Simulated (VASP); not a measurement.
A run of VASP 6.6.1:

File run.py:

```python
from ase.calculators.vasp import Vasp
from ase.dft.bandgap import bandgap
from ase.io import read

atoms = read('TmO2.cif')
atoms.set_initial_magnetic_moments([2.0, -2.0, 0.0, 0.0, 0.0, 0.0])
calc = Vasp(
    directory='calc',
    xc='pbe',
    pp='PBE',
    setups='recommended',
    prec='Accurate',
    encut=520,
    ediff=1e-06,
    ismear=-5,
    sigma=0.05,
    lreal=False,
    lasph=True,
    nelm=150,
    algo='Fast',
    isif=2,
    lwave=False,
    lcharg=True,
    ispin=2,
    lorbit=11,
    lmaxmix=6,
    ivdw=11,
    lelf=True,
    lvhar=True,
    kpts=[7, 8, 5],
    gamma=True,
    nbands=34,
)
atoms.calc = calc

print('energy (eV):', atoms.get_potential_energy())
print('free energy (eV):', atoms.get_potential_energy(force_consistent=True))
print('forces (eV/A):')
print(atoms.get_forces())
print('stress (eV/A^3, Voigt):', atoms.get_stress())
print('Fermi level (eV):', calc.get_fermi_level())
print('moment (muB):', atoms.get_magnetic_moment())
print('site moments (muB):', atoms.get_magnetic_moments())
gap, top, bottom = bandgap(calc)
print('band gap (eV):', gap, 'from (spin, k, band)', top, 'to', bottom)
```

File TmO2.cif:

```cif
data_TmO2
_cell_length_a 4.14811000
_cell_length_b 3.57948600
_cell_length_c 6.06626335
_cell_angle_alpha 90.00000000
_cell_angle_beta 107.57870339
_cell_angle_gamma 90.00000000
_space_group_name_H-M_alt 'P1'
_space_group_name_Hall 'P 1'
_space_group_IT_number 1
loop_
_space_group_symop_operation_xyz
'x,y,z'
loop_
_atom_site_label
_atom_site_type_symbol
_atom_site_symmetry_multiplicity
_atom_site_Wyckoff_symbol
_atom_site_fract_x
_atom_site_fract_y
_atom_site_fract_z
_atom_site_occupancy
Tm1 Tm 1 a 0.8302680000 0.7500000000 0.1855450000 1
Tm2 Tm 1 a 0.1697320000 0.2500000000 0.8144550000 1
O1 O 1 a 0.2669100000 0.7500000000 0.0475240000 1
O2 O 1 a 0.7330900000 0.2500000000 0.9524760000 1
O3 O 1 a 0.1840690000 0.7500000000 0.5535190000 1
O4 O 1 a 0.8159310000 0.2500000000 0.4464810000 1
```

Potentials or basis: VASP PAW PBE potentials, release 64 (Tm_3, O), 4f in core.

Launch:

```bash
$ python run.py
```

Hardware: 1 thread of Intel(R) Xeon(R) Platinum 8488C (Sapphire Rapids), with other jobs on the host.

How long does it take, and how much memory?

Wall time 12 min on 1 thread of Intel(R) Xeon(R) Platinum 8488C (Sapphire Rapids), with other jobs on the host, peak memory 0.51 GiB. Counts: scf iterations 21, k points 90.
